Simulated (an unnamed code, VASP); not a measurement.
# CuCl (Nantokite): VASP beside the unnamed code

Aim: how closely do two programs agree when they are given the same cell, functional and k mesh? The cell is taken from a series of runs on this material, whose earlier steps may have relaxed, scaled, displaced or heated it; both programs get it as it stands.

Main program and level: unnamed code; plane waves, with VASP 6.6.1 beside it; LDA.

## 1. Starting point

Symmetry: F-43m, No. 216, cubic system. Conventional cell: a = 5.231 Å, b = 5.231 Å, c = 5.231 Å, α = 90.00°, β = 90.00°, γ = 90.00°. Nearest to Cu lie 4 Cl at 2.27 Å. Nearest to Cl lie 4 Cu at 2.27 Å. Farther neighbours and most contacts between anions are not listed.

## 2. VASP: relaxation of cell and atoms, LDA

The relaxed volume is the usual yardstick between codes: in a stiff, nearly cubic crystal its relative difference is about their pressure difference at one cell divided by the bulk modulus.

Lines of VASP's logs that name or quote its potential files are left out.

File INCAR:

```
SYSTEM = CuCl
PREC = Accurate
ENCUT = 600
EDIFF = 1E-07
NELM = 120
ISMEAR = 0
SIGMA = 0.02
LREAL = .FALSE.
ALGO = Normal
GGA = PW92
NBANDS = 15
LASPH = .TRUE.
LORBIT = 11
LWAVE = .FALSE.
LCHARG = .FALSE.
ISIF = 3
IBRION = 2
NSW = 80
EDIFFG = -0.005
GGA_COMPAT = .FALSE.
NELMIN = 4
EFERMI = MIDGAP
KPAR = 2
```

File POSCAR:

```
CuCl
1.0
    0.0000000000      2.6154720000      2.6154720000
    2.6154720000      0.0000000000      2.6154720000
    2.6154720000      2.6154720000      0.0000000000
Cu Cl
1 1
Direct
    0.0000000000      0.0000000000      0.0000000000
    0.2500000000      0.2500000000      0.2500000000
```

File KPOINTS:

```
Automatic mesh
0
Gamma
6 6 6
0 0 0
```

The projector-augmented-wave data sets are Cu and Cl (LDA family, release 64).

The run is started by

```
> mpirun -np 2 vasp_std
```

Numbers of over 12 decimals in the logs are rounded to 6 here.

The log of the run:

```text
[banner, memory and clock lines left out]
running    2 mpi-ranks, on    1 nodes
 distrk:  each k-point on    1 cores,    2 groups
 distr:  one band on    1 cores,    1 groups

 POSCAR found type information on POSCAR CuCl
 POSCAR found :  2 types and       2 ions
|                                                                             |
|               ----> ADVICE to this user running VASP <----                  |
|                                                                             |
|     You enforced a specific xc type in the INCAR file but a different       |
|     [... a line on the potential file left out ...]
|     I HOPE YOU KNOW WHAT YOU ARE DOING!                                     |
|                                                                             |

 LDA part: xc-table for (Slater(with rela. corr.)+PW92), standard interpolation
 POSCAR, INCAR and KPOINTS ok, starting setup
 FFT: planning ... GRIDC
 FFT: planning ... GRID_SOFT
 FFT: planning ... GRID
 WAVECAR not read
 entering main loop
       N       E                     dE             d eps       ncg     rms          rms(c)
DAV:   1     0.125314469539E+03    0.12531E+03   -0.91366E+03   480   0.168E+03
DAV:   2     0.343255931381E+01   -0.12188E+03   -0.11265E+03   494   0.296E+02
DAV:   3    -0.775487651343E+01   -0.11187E+02   -0.10997E+02   627   0.948E+01
DAV:   4    -0.806727721750E+01   -0.31240E+00   -0.31188E+00   552   0.154E+01
DAV:   5    -0.807928768502E+01   -0.12010E-01   -0.12009E-01   712   0.320E+00    0.644E+00
DAV:   6    -0.793541947950E+01    0.14387E+00   -0.22689E+00   536   0.458E+01    0.382E+00
DAV:   7    -0.780851455232E+01    0.12690E+00   -0.65609E-01   529   0.258E+01    0.207E+00
DAV:   8    -0.780263601032E+01    0.58785E-02   -0.17597E-02   644   0.127E+00    0.671E-01
DAV:   9    -0.780077411509E+01    0.18619E-02   -0.48068E-03   621   0.226E+00    0.419E-02
DAV:  10    -0.780081220262E+01   -0.38088E-04   -0.53356E-04   724   0.302E-01    0.237E-02
DAV:  11    -0.780081831157E+01   -0.61089E-05   -0.36103E-05   783   0.110E-01    0.126E-02
DAV:  12    -0.780081573304E+01    0.25785E-05   -0.46539E-06   762   0.300E-02    0.811E-03
DAV:  13    -0.780081537153E+01    0.36151E-06   -0.14275E-06   734   0.299E-02    0.214E-03
DAV:  14    -0.780081536363E+01    0.78919E-08   -0.16123E-07   436   0.719E-03
   1 F= -.78008154E+01 E0= -.78008154E+01  d E =-.780082E+01
 curvature:   0.00 expect dE= 0.000E+00 dE for cont linesearch  0.000E+00
 trial: gam= 0.00000 g(F)=  0.686E-47 g(S)=  0.162E-02 ort = 0.000E+00 (trialstep = 0.100E+01)
 search vector abs. value=  0.162E-02
 bond charge predicted
       N       E                     dE             d eps       ncg     rms          rms(c)
DAV:   1    -0.783469746252E+01   -0.33882E-01   -0.47967E-01   480   0.157E+01    0.144E+00
DAV:   2    -0.781306814691E+01    0.21629E-01   -0.23329E-01   480   0.145E+01    0.535E-01
DAV:   3    -0.780244155979E+01    0.10627E-01   -0.43912E-02   487   0.725E+00    0.237E-01
DAV:   4    -0.780170279765E+01    0.73876E-03   -0.29303E-03   676   0.531E-01    0.120E-01
DAV:   5    -0.780155532143E+01    0.14748E-03   -0.37885E-04   727   0.610E-01    0.331E-02
DAV:   6    -0.780151086268E+01    0.44459E-04   -0.92427E-05   769   0.180E-01    0.119E-02
DAV:   7    -0.780151068510E+01    0.17758E-06   -0.63093E-06   544   0.265E-02    0.526E-03
DAV:   8    -0.780151046737E+01    0.21772E-06   -0.11623E-06   797   0.292E-02    0.188E-03
DAV:   9    -0.780151046452E+01    0.28529E-08   -0.11137E-07   326   0.339E-03
   2 F= -.78015105E+01 E0= -.78015105E+01  d E =-.695101E-03
 trial-energy change:   -0.000695  1 .order   -0.000694   -0.001618    0.000231
 step:   0.8753(harm=  0.8753)  dis= 0.00000  next Energy=    -7.801524 (dE=-0.708E-03)
 bond charge predicted
       N       E                     dE             d eps       ncg     rms          rms(c)
DAV:   1    -0.780203609477E+01   -0.52563E-03   -0.75101E-03   480   0.199E+00    0.175E-01
DAV:   2    -0.780168708780E+01    0.34901E-03   -0.33987E-03   480   0.178E+00    0.620E-02
DAV:   3    -0.780154271136E+01    0.14438E-03   -0.61942E-04   487   0.845E-01    0.307E-02
DAV:   4    -0.780152989297E+01    0.12818E-04   -0.44354E-05   737   0.841E-02    0.145E-02
DAV:   5    -0.780152771006E+01    0.21829E-05   -0.51372E-06   742   0.607E-02    0.461E-03
DAV:   6    -0.780152704415E+01    0.66590E-06   -0.12936E-06   741   0.143E-02    0.140E-03
DAV:   7    -0.780152704645E+01   -0.23008E-08   -0.65726E-08   310   0.215E-03
   3 F= -.78015270E+01 E0= -.78015270E+01  d E =-.711683E-03
 curvature:  -0.44 expect dE=-0.436E-09 dE for cont linesearch -0.436E-09
 trial: gam= 0.00000 g(F)=  0.337E-46 g(S)=  0.997E-09 ort =-0.127E-05 (trialstep = 0.975E+00)
 search vector abs. value=  0.110E-08
 reached required accuracy - stopping structural energy minimisation
```

From OUTCAR (step 2):

```text
ion  position               nearest neighbor table
   1  0.000  0.000  0.000-   2 2.27   2 2.27   2 2.27   2 2.27
   2  0.250  0.250  0.250-   1 2.27   1 2.27   1 2.27   1 2.27

  LATTYP: Found a face centered cubic cell.
 ALAT       =     5.2309440000

 Subroutine GETGRP returns: Found 24 space group operations
 (whereof 24 operations were pure point group operations)

The static configuration has the point symmetry T_d .

 Found     16 irreducible k-points:

   k-points           NKPTS =     16   k-points in BZ     NKDIM =     16   number of bands    NBANDS=     15

   dimension x,y,z NGX =    30 NGY =   30 NGZ =   30
   dimension x,y,z NGXF=    60 NGYF=   60 NGZF=   60

   ENCUT  =  600.0 eV  44.10 Ry    6.64 a.u.   7.39  7.39  7.39*2*pi/ulx,y,z

   NELECT =      18.0000    total number of electrons

 k-points in reciprocal lattice and weights: Automatic mesh
   0.00000000  0.00000000  0.00000000       0.005
   0.16666667  0.00000000  0.00000000       0.037
   0.33333333  0.00000000  0.00000000       0.037
   0.50000000  0.00000000  0.00000000       0.019
   0.16666667  0.16666667  0.00000000       0.028
   0.33333333  0.16666667  0.00000000       0.111
   0.50000000  0.16666667  0.00000000       0.111
  -0.33333333  0.16666667  0.00000000       0.111
  -0.16666667  0.16666667  0.00000000       0.056
[...]
-0.33333333  0.33333333  0.16666667       0.111
  -0.33333333  0.50000000  0.16666667       0.056

 average (electrostatic) potential at core
       1 -66.2601       2 -96.3404

 E-fermi :   5.0465

 k-point     1 :       0.0000    0.0000    0.0000
  band No.  band energies     occupation
    ...
      5       2.7581      2.00000
      6       2.7581      2.00000
      7       4.7165      2.00000
      8       4.7165      2.00000
      9       4.7165      2.00000
     10       5.3765      0.00000
     11      11.4063      0.00000
     12      11.4063      0.00000
     13      11.4063      0.00000
     14      16.7604      0.00000
    ...

 k-point     2 :       0.1667    0.0000    0.0000
  band No.  band energies     occupation
    ...
      5       2.7418      2.00000
      6       2.7418      2.00000
      7       4.0232      2.00000
      8       4.5491      2.00000
      9       4.5491      2.00000
     10       6.4729      0.00000
     11      10.9336      0.00000
     12      11.7773      0.00000
     13      11.7773      0.00000
     14      15.9257      0.00000
    ...

 k-point     3 :       0.3333    0.0000    0.0000
  band No.  band energies     occupation
    ...
      5       2.7760      2.00000
      6       2.7760      2.00000
      7       3.2481      2.00000
      8       4.1912      2.00000
      9       4.1912      2.00000
     10       7.5409      0.00000
     11      11.1623      0.00000
     12      12.0043      0.00000
     13      12.0043      0.00000
     14      16.4697      0.00000
    ...

  Total        0.0001174      0.0001174      0.0001174      0.0000000      0.0000000      0.0000000
  in kB        0.0053055      0.0053055      0.0053055      0.0000000      0.0000000      0.0000000
  external PRESSURE =       0.0053055 kB  Pullay stress =       0.0000000 kB

  energy-cutoff  :      600.00
  volume of cell :       35.45
      direct lattice vectors                 reciprocal lattice vectors
     0.000000000  2.607214372  2.607214372    -0.191775561  0.191775561  0.191775561
     2.607214372  0.000000000  2.607214372     0.191775561 -0.191775561  0.191775561
     2.607214372  2.607214372  0.000000000     0.191775561  0.191775561 -0.191775561

 POSITION                                       TOTAL-FORCE (eV/Angst)
 -----------------------------------------------------------------------------------
      0.00000      0.00000      0.00000        -0.000000     -0.000000     -0.000000
      1.30361      1.30361      1.30361         0.000000      0.000000      0.000000
 -----------------------------------------------------------------------------------
    total drift:                               -0.000000     -0.000000     -0.000000

  FREE ENERGIE OF THE ION-ELECTRON SYSTEM (eV)
  ---------------------------------------------------
  free  energy   TOTEN  =        -7.8015270465 eV

  energy  without entropy=       -7.8015270465  energy(sigma->0) =       -7.80152705

 reached required accuracy - stopping structural energy minimisation

 total charge
# of ion       s       p       d       tot
------------------------------------------
    1        0.324   0.335   9.380  10.039
    2        1.579   3.503   0.000   5.082
--------------------------------------------------
tot          1.903   3.838   9.380  15.121

[... 3 further parts left out ...]
```

CONTCAR:

```
CuCl
   1.00000000000000
     0.0000000000000000    2.6072143719850871    2.6072143719850871
     2.6072143719850871    0.0000000000000000    2.6072143719850871
     2.6072143719850871    2.6072143719850871    0.0000000000000000
  Cu              Cl
     1     1
Direct
     0.0000000000000000    0.0000000000000000    0.0000000000000000
     0.2500000000000000    0.2500000000000000    0.2500000000000000
```

This run has no spin polarisation, so a moment on Cu, if there is one, isn't seen.

(Continued in part 2 of 2.)

[Lines on the potential files, build, host, timing and source positions are cut from VASP's logs without a mark.]

[Logs are printed without paths, hosts, clocks, repeated set-up lines and the standing remarks that a program may print on its own settings, such as how far it seeks lower states.]

[Hosts, paths, dates, database ids (printed as entryN), source tags and the programs' standing remarks are cut or masked in the printed files.]

[VASP runs that did not converge can be left out without a line of their own.]
